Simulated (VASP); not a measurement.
# Nb2SnC (P6_3/mmc) in VASP: single point with r2SCAN

Aim: the single point of Nb2SnC with r2SCAN.

Everything below comes from runs of VASP 6.6.1. Logs are shortened: lines on timing, memory, paths and dates and some standing lists are left out, and cuts for length are marked.

### Step 1. The cell of the first run

Symmetry: P6_3/mmc, No. 194, hexagonal system. The conventional cell has a = 3.192 Å, b = 3.192 Å, c = 13.561 Å, α = 90.00°, β = 90.00°, γ = 120.00°. Within 3.0 Å of Nb (site symmetry 3m) lie 3 C at 2.17 Å and 3 Sn at 2.90 Å and 3 Nb at 2.94 Å. Within 3.9 Å of Sn (site symmetry -6m2) lie 6 Nb at 2.90 Å and 6 Sn at 3.19 Å and 6 C at 3.86 Å. C (site symmetry -3m) has 6 Nb at 2.17 Å within 2.9 Å.

### Step 2. Single point, r2SCAN (14.96 Å³/atom)

POSCAR

```
Nb2SnC
1.0
    3.1919908865      0.0000000000      0.0000000000
   -1.5959954432      2.7643451964      0.0000000000
    0.0000000000      0.0000000000     13.5608345363
Nb Sn C
4 2 2
Direct
    0.3333333333      0.6666666667      0.0846947303
    0.3333333333      0.6666666667      0.4153052697
    0.6666666667      0.3333333333      0.5846947303
    0.6666666667      0.3333333333      0.9153052697
    0.3333333333      0.6666666667      0.7500000000
    0.6666666667      0.3333333333      0.2500000000
    0.0000000000      0.0000000000      0.0000000000
    0.0000000000      0.0000000000      0.5000000000
```

INCAR.step1

```
SYSTEM = Nb2SnC
PREC = Accurate
ENCUT = 520
ISMEAR = 0
SIGMA = 0.1
LREAL = .False.
LASPH = .True.
NELM = 80
NBANDS = 54
GGA = PE
ALGO = Normal
EDIFF = 1E-4
LWAVE = .True.
LCHARG = .False.
```

INCAR.step2

```
SYSTEM = Nb2SnC
PREC = Accurate
ENCUT = 520
EDIFF = 1E-7
ISMEAR = 0
SIGMA = 0.1
LREAL = .False.
LASPH = .True.
NELM = 80
ALGO = Normal
ISIF = 2
LWAVE = .False.
LCHARG = .False.
METAGGA = R2SCAN
LMIXTAU = .True.
NBANDS = 54
ISTART = 1
```

KPOINTS

```
regular mesh
0
Gamma
  12 12 4
  0 0 0
```

Potentials or basis: VASP PAW PBE potentials, release 64 (Nb_sv, Sn_d, C).

Launch:

```console
cat potpaw_PBE.64/Nb_sv/POTCAR potpaw_PBE.64/Sn_d/POTCAR potpaw_PBE.64/C/POTCAR > POTCAR
cp INCAR.step1 INCAR
mpirun -np 1 vasp_std > vasp.out
cp INCAR.step2 INCAR
mpirun -np 1 vasp_std > vasp.out
```

OUTCAR:

```text
SYSTEM = Nb2SnC
   PREC = Accurate
   ENCUT = 520
   EDIFF = 1E-7
   ISMEAR = 0
   LREAL = .False.
   LASPH = .True.
   NELM = 80
   ISIF = 2
   METAGGA = R2SCAN
   ISTART = 1

 ion  position               nearest neighbor table
   1  0.333  0.667  0.085-   7 2.17   7 2.17   7 2.17   6 2.90   6 2.90   6 2.90   4 2.94   4 2.94
                             4 2.94
   2  0.333  0.667  0.415-   8 2.17   8 2.17   8 2.17   6 2.90   6 2.90   6 2.90   3 2.94   3 2.94
                             3 2.94
   3  0.667  0.333  0.585-   8 2.17   8 2.17   8 2.17   5 2.90   5 2.90   5 2.90   2 2.94   2 2.94
                             2 2.94
   4  0.667  0.333  0.915-   7 2.17   7 2.17   7 2.17   5 2.90   5 2.90   5 2.90   1 2.94   1 2.94
                             1 2.94
   5  0.333  0.667  0.750-   3 2.90   4 2.90   3 2.90   4 2.90   3 2.90   4 2.90
   6  0.667  0.333  0.250-   1 2.90   2 2.90   1 2.90   2 2.90   1 2.90   2 2.90
   7  0.000  0.000  0.000-   1 2.17   4 2.17   4 2.17   1 2.17   4 2.17   1 2.17
   8  0.000  0.000  0.500-   2 2.17   3 2.17   3 2.17   2 2.17   3 2.17   2 2.17

  LATTYP: Found a hexagonal cell.
 ALAT       =     3.1919908865
 C/A-ratio  =     4.2483938766

  Lattice vectors:

 A1 = (   3.1919908865,   0.0000000000,   0.0000000000)
 A2 = (  -1.5959954432,   2.7643451964,   0.0000000000)
 A3 = (   0.0000000000,   0.0000000000,  13.5608345363)

Analysis of symmetry for initial positions (statically):
=====================================================================
 Subroutine PRICEL returns:
 Original cell was already a primitive cell.

 Routine SETGRP: Setting up the symmetry group for a
 hexagonal supercell.

 Subroutine GETGRP returns: Found 24 space group operations
 (whereof 12 operations were pure point group operations)
 out of a pool of 24 trial point group operations.

The static configuration has the point symmetry D_3d.
 The point group associated with its full space group is D_6h.

Analysis of symmetry for dynamics (positions and initial velocities):
=====================================================================
 Subroutine PRICEL returns:
 Original cell was already a primitive cell.

 Routine SETGRP: Setting up the symmetry group for a
 hexagonal supercell.

 Subroutine GETGRP returns: Found 24 space group operations
 (whereof 12 operations were pure point group operations)
 out of a pool of 24 trial point group operations.

The dynamic configuration has the point symmetry D_3d.
 The point group associated with its full space group is D_6h.

 Subroutine INISYM returns: Found 24 space group operations
 (whereof 12 operations are pure point group operations),
 and found     1 'primitive' translations

----------------------------------------------------------------------------------------

                                     Primitive cell

  volume of cell :     119.6576

  direct lattice vectors                    reciprocal lattice vectors
     3.191990887  0.000000000  0.000000000     0.313284102  0.180874661  0.000000000
    -1.595995443  2.764345196  0.000000000     0.000000000  0.361749322  0.000000000
     0.000000000  0.000000000 13.560834536     0.000000000  0.000000000  0.073741774

  length of vectors
     3.191990887  3.191990887 13.560834536     0.361749322  0.361749322  0.073741774

  position of ions in fractional coordinates (direct lattice)
     0.333333333  0.666666667  0.084694730
     0.333333333  0.666666667  0.415305270
     0.666666667  0.333333333  0.584694730
     0.666666667  0.333333333  0.915305270
     0.333333333  0.666666667  0.750000000
     0.666666667  0.333333333  0.250000000
     0.000000000  0.000000000  0.000000000
     0.000000000  0.000000000  0.500000000

  ion indices of the primitive-cell ions
   primitive index   ion index
                 1           1
                 2           2
                 3           3
                 4           4
                 5           5
                 6           6
                 7           7
                 8           8

----------------------------------------------------------------------------------------

 KPOINTS: regular mesh

Automatic generation of k-mesh.
 Grid dimensions read from file:
 generate k-points for:   12   12    4

 Generating k-lattice:

  Cartesian coordinates                     Fractional coordinates (reciprocal lattice)
     0.026107009  0.015072888  0.000000000     0.083333333  0.000000000  0.000000000
     0.000000000  0.030145777  0.000000000     0.000000000  0.083333333  0.000000000
     0.000000000  0.000000000  0.018435444     0.000000000  0.000000000  0.250000000

  Length of vectors
     0.030145777  0.030145777  0.018435444

  Shift w.r.t. Gamma in fractional coordinates (k-lattice)
     0.000000000  0.000000000  0.000000000

 Subroutine IBZKPT returns following result:
 ===========================================

 Found     57 irreducible k-points:

 Following reciprocal coordinates:
            Coordinates               Weight
  0.000000  0.000000  0.000000      1.000000
  0.083333  0.000000  0.000000      6.000000
  0.166667  0.000000  0.000000      6.000000
  0.250000  0.000000  0.000000      6.000000
  0.333333  0.000000  0.000000      6.000000
  0.416667  0.000000  0.000000      6.000000
[... 16 lines left out ...]
  0.250000  0.000000  0.250000     12.000000
  0.333333  0.000000  0.250000     12.000000
 [... further k-points ...]
   k-points           NKPTS =     57   k-points in BZ     NKDIM =     57   number of bands    NBANDS=     54
   number of dos      NEDOS =    301   number of ions     NIONS =      8
   total plane-waves  NPLWV =  62208
   dimension x,y,z NGX =    24 NGY =   24 NGZ =  108
   dimension x,y,z NGXF=    48 NGYF=   48 NGZF=  216
   ions per type =               4   2   2
   NGX,Y,Z   is equivalent  to a cutoff of  12.50, 12.50, 13.24 a.u.
   NGXF,Y,Z  is equivalent  to a cutoff of  25.00, 25.00, 26.48 a.u.
 SYSTEM =  Nb2SnC
   PREC   = accura    normal or accurate (medium, high low for compatibility)
   ISTART =      1    job   : 0-new  1-cont  2-samecut
   ICHARG =      0    charge: 1-file 2-atom 10-const
   ISPIN  =      1    spin polarized calculation?
   LNONCOLLINEAR =      F non collinear calculations
   LSORBIT =      F    spin-orbit coupling
   LASPH  =      T    aspherical Exc in radial PAW
   ENCUT  =  520.0 eV  38.22 Ry    6.18 a.u.   5.93  5.93 25.21*2*pi/ulx,y,z
   NELM   =     80;   NELMIN=  2; NELMDL=  0     # of ELM steps
   EDIFF  = 0.1E-06   stopping-criterion for ELM
   LREAL  =      F    real-space projection
   EDIFFG = 0.1E-05   stopping-criterion for IOM
   NSW    =      0    number of steps for IOM
   IBRION =     -1    ionic relax: 0-MD 1-quasi-New 2-CG
   NFREE  =      0    steps in history (QN), initial steepest desc. (CG)
   ISIF   =      2    stress and relaxation
   ISYM   =      2    0-nonsym 1-usesym 2-fastsym
   POTIM  = 0.5000    time-step for ionic-motion
   TEBEG  =    0.0;   TEEND  =   0.0 temperature during run
   PSTRESS=    0.0 pullay stress
   NELECT =      88.0000    total number of electrons
   NUPDOWN=      -1.0000    fix difference up-down
   EMIN   =  10.00;   EMAX   =-10.00  energy-range for DOS
   EFERMI =   0.00;   METHOD = LEGACY
   ISMEAR =     0;   SIGMA  =   0.10  broadening in eV -4-tet -1-fermi 0-gaus
   EFERMI_NEDOS =   21; number of points for ismear=-14 and -15
   IALGO  =     38    algorithm
   IMIX   =      4    mixing-type and parameters
     AMIX     =   0.40;   BMIX     =  1.00
     AMIX_MAG =   1.60;   BMIX_MAG =  1.00
  volume/ion in A,a.u.               =      14.96       100.94
  Fermi-wavevector in a.u.,A,eV,Ry     =   1.477709  2.792465 29.710010  2.183624
  Thomas-Fermi vector in A             =   2.592080
   LORBIT       =      0    0 simple, 1 ext, 2 COOP (PROOUT), +10 PAW based schemes
   METAGGA = R2SCAN    functional components
   LHFCALC =     F    Hartree Fock is set to
   AEXX    =    0.0000 exact exchange contribution
   IVDW    =     0    specifies the selected vdW correction
   LEPSILON=     F    determine dielectric tensor
   LRPA    =     F    only Hartree local field effects (RPA)
 non-spin polarized calculation
 Gauss-broadening in eV      SIGMA  =   0.10
  energy-cutoff  :      520.00
  volume of cell :      119.66
 maximum number of plane-waves:      3264
 NGX is ok and might be reduce to    24
   NGX = 11   NGY = 11   NGZ = 51

 number of electron      87.9999991 magnetization

 Free energy of the ion-electron system (eV)
  ---------------------------------------------------
  ext. energy  EPLUGINS =         0.00000000
  ---------------------------------------------------
  free energy    TOTEN  =      -172.38862205 eV

  energy without entropy =     -172.36914843  energy(sigma->0) =     -172.37888524

 E-fermi :  12.4571     XC(G=0): -13.6259

 val. band max:       12.4463434596   @ k =   0.2500   0.0000   0.2500
 cond. band min:      12.4614145201   @ k =   0.3333   0.0833   0.0000
 fundamental gap:      0.0150710605
 Fermi energy:        12.4570998686

 k-point     1 :       0.0000    0.0000    0.0000
  band No.  band energies     occupation
      1     -44.7195      2.00000
      2     -44.7191      2.00000
      3     -44.5857      2.00000
      4     -44.5854      2.00000
      5     -20.5809      2.00000
      6     -20.5680      2.00000
[... 46 lines left out ...]
     53      15.6144      0.00000
     54      15.6623      0.00000

 k-point     2 :       0.0833    0.0000    0.0000
  band No.  band energies     occupation
      1     -44.7129      2.00000
      2     -44.7125      2.00000
      3     -44.5831      2.00000
      4     -44.5828      2.00000
      5     -20.5690      2.00000
      6     -20.5573      2.00000
[... 46 lines left out ...]
     53      16.0739      0.00000
     54      16.2234      0.00000

 k-point     3 :       0.1667    0.0000    0.0000
  band No.  band energies     occupation
      1     -44.6945      2.00000
      2     -44.6942      2.00000
      3     -44.5764      2.00000
      4     -44.5761      2.00000
      5     -20.5392      2.00000
      6     -20.5303      2.00000
[... 46 lines left out ...]
     53      16.2702      0.00000
     54      16.7359      0.00000
[... 1084 lines left out ...]
 k-point    23 :       0.2500    0.0000    0.2500
  band No.  band energies     occupation
      1     -44.6681      2.00000
      2     -44.6679      2.00000
      3     -44.5682      2.00000
      4     -44.5680      2.00000
      5     -20.5090      2.00000
      6     -20.5056      2.00000
[... 46 lines left out ...]
     53      15.5444      0.00000
     54      15.7715      0.00000

 k-point    24 :       0.3333    0.0000    0.2500
  band No.  band energies     occupation
      1     -44.6395      2.00000
      2     -44.6394      2.00000
      3     -44.5622      2.00000
      4     -44.5620      2.00000
      5     -20.5123      2.00000
      6     -20.5108      2.00000
[... 46 lines left out ...]
     53      15.3035      0.00000
     54      15.4840      0.00000

 [... further k-points ...]

------------------------ aborting loop because EDIFF is reached ----------------------------------------

  FORCE on cell =-STRESS in cart. coord.  units (eV):
  Direction    XX          YY          ZZ          XY          YZ          ZX
  --------------------------------------------------------------------------------------
  -------------------------------------------------------------------------------------
  Total        8.9764872      8.9764872      8.9227562      0.0000000      0.0000000      0.0000000
  in kB      120.1923046    120.1923046    119.4728636      0.0000000      0.0000000      0.0000000
  external PRESSURE =     119.9524909 kB  Pullay stress =       0.0000000 kB

 VOLUME and BASIS-vectors are now :
 -----------------------------------------------------------------------------
  energy-cutoff  :      520.00
  volume of cell :      119.66
      direct lattice vectors                 reciprocal lattice vectors
     3.191990887  0.000000000  0.000000000     0.313284102  0.180874661  0.000000000
    -1.595995443  2.764345196  0.000000000     0.000000000  0.361749322  0.000000000
     0.000000000  0.000000000 13.560834536     0.000000000  0.000000000  0.073741774

 POSITION                                       TOTAL-FORCE (eV/Angst)
 -----------------------------------------------------------------------------------
     -0.00000      1.84290      1.14853        -0.000000     -0.000000     -0.013164
     -0.00000      1.84290      5.63189        -0.000000      0.000000      0.013164
      1.59600      0.92145      7.92895        -0.000000      0.000000     -0.013164
      1.59600      0.92145     12.41230        -0.000000     -0.000000      0.013164
     -0.00000      1.84290     10.17063         0.000000     -0.000000     -0.000000
      1.59600      0.92145      3.39021        -0.000000      0.000000     -0.000000
      0.00000      0.00000      0.00000        -0.000000      0.000000     -0.000000
      0.00000      0.00000      6.78042        -0.000000      0.000000     -0.000000
 -----------------------------------------------------------------------------------
    total drift:                               -0.000000      0.000000     -0.000000

  FREE ENERGIE OF THE ION-ELECTRON SYSTEM (eV)
  ---------------------------------------------------
  free  energy   TOTEN  =      -172.3886220455 eV

  energy  without entropy=     -172.3691484319  energy(sigma->0) =     -172.37888524
```

Wall time 21 min (1 thread of AMD EPYC 9R45 (Zen 5), shared host); peak memory 0.43 GiB.

What came out:

```yaml
Free_energy: -172.3886 eV
Pressure: 12.0 GPa
Largest_force: 0.013 eV/Å
Band_gap_on_the_k_mesh: zero (bands 44 and 45 overlap by 1.80 eV)
```

Forces in eV/Å, atoms in the order of the input:
```
Nb   0.000  0.000 -0.013
Nb   0.000  0.000  0.013
Nb   0.000  0.000 -0.013
Nb   0.000  0.000  0.013
Sn   0.000  0.000  0.000
Sn   0.000  0.000  0.000
C    0.000  0.000  0.000
C    0.000  0.000  0.000
```

Caveat: the cell stands under pressure; the PAW data sets were made with another functional, which shifts forces and pressure a little; spin-orbit coupling is left out, which moves the levels of the heavy elements.
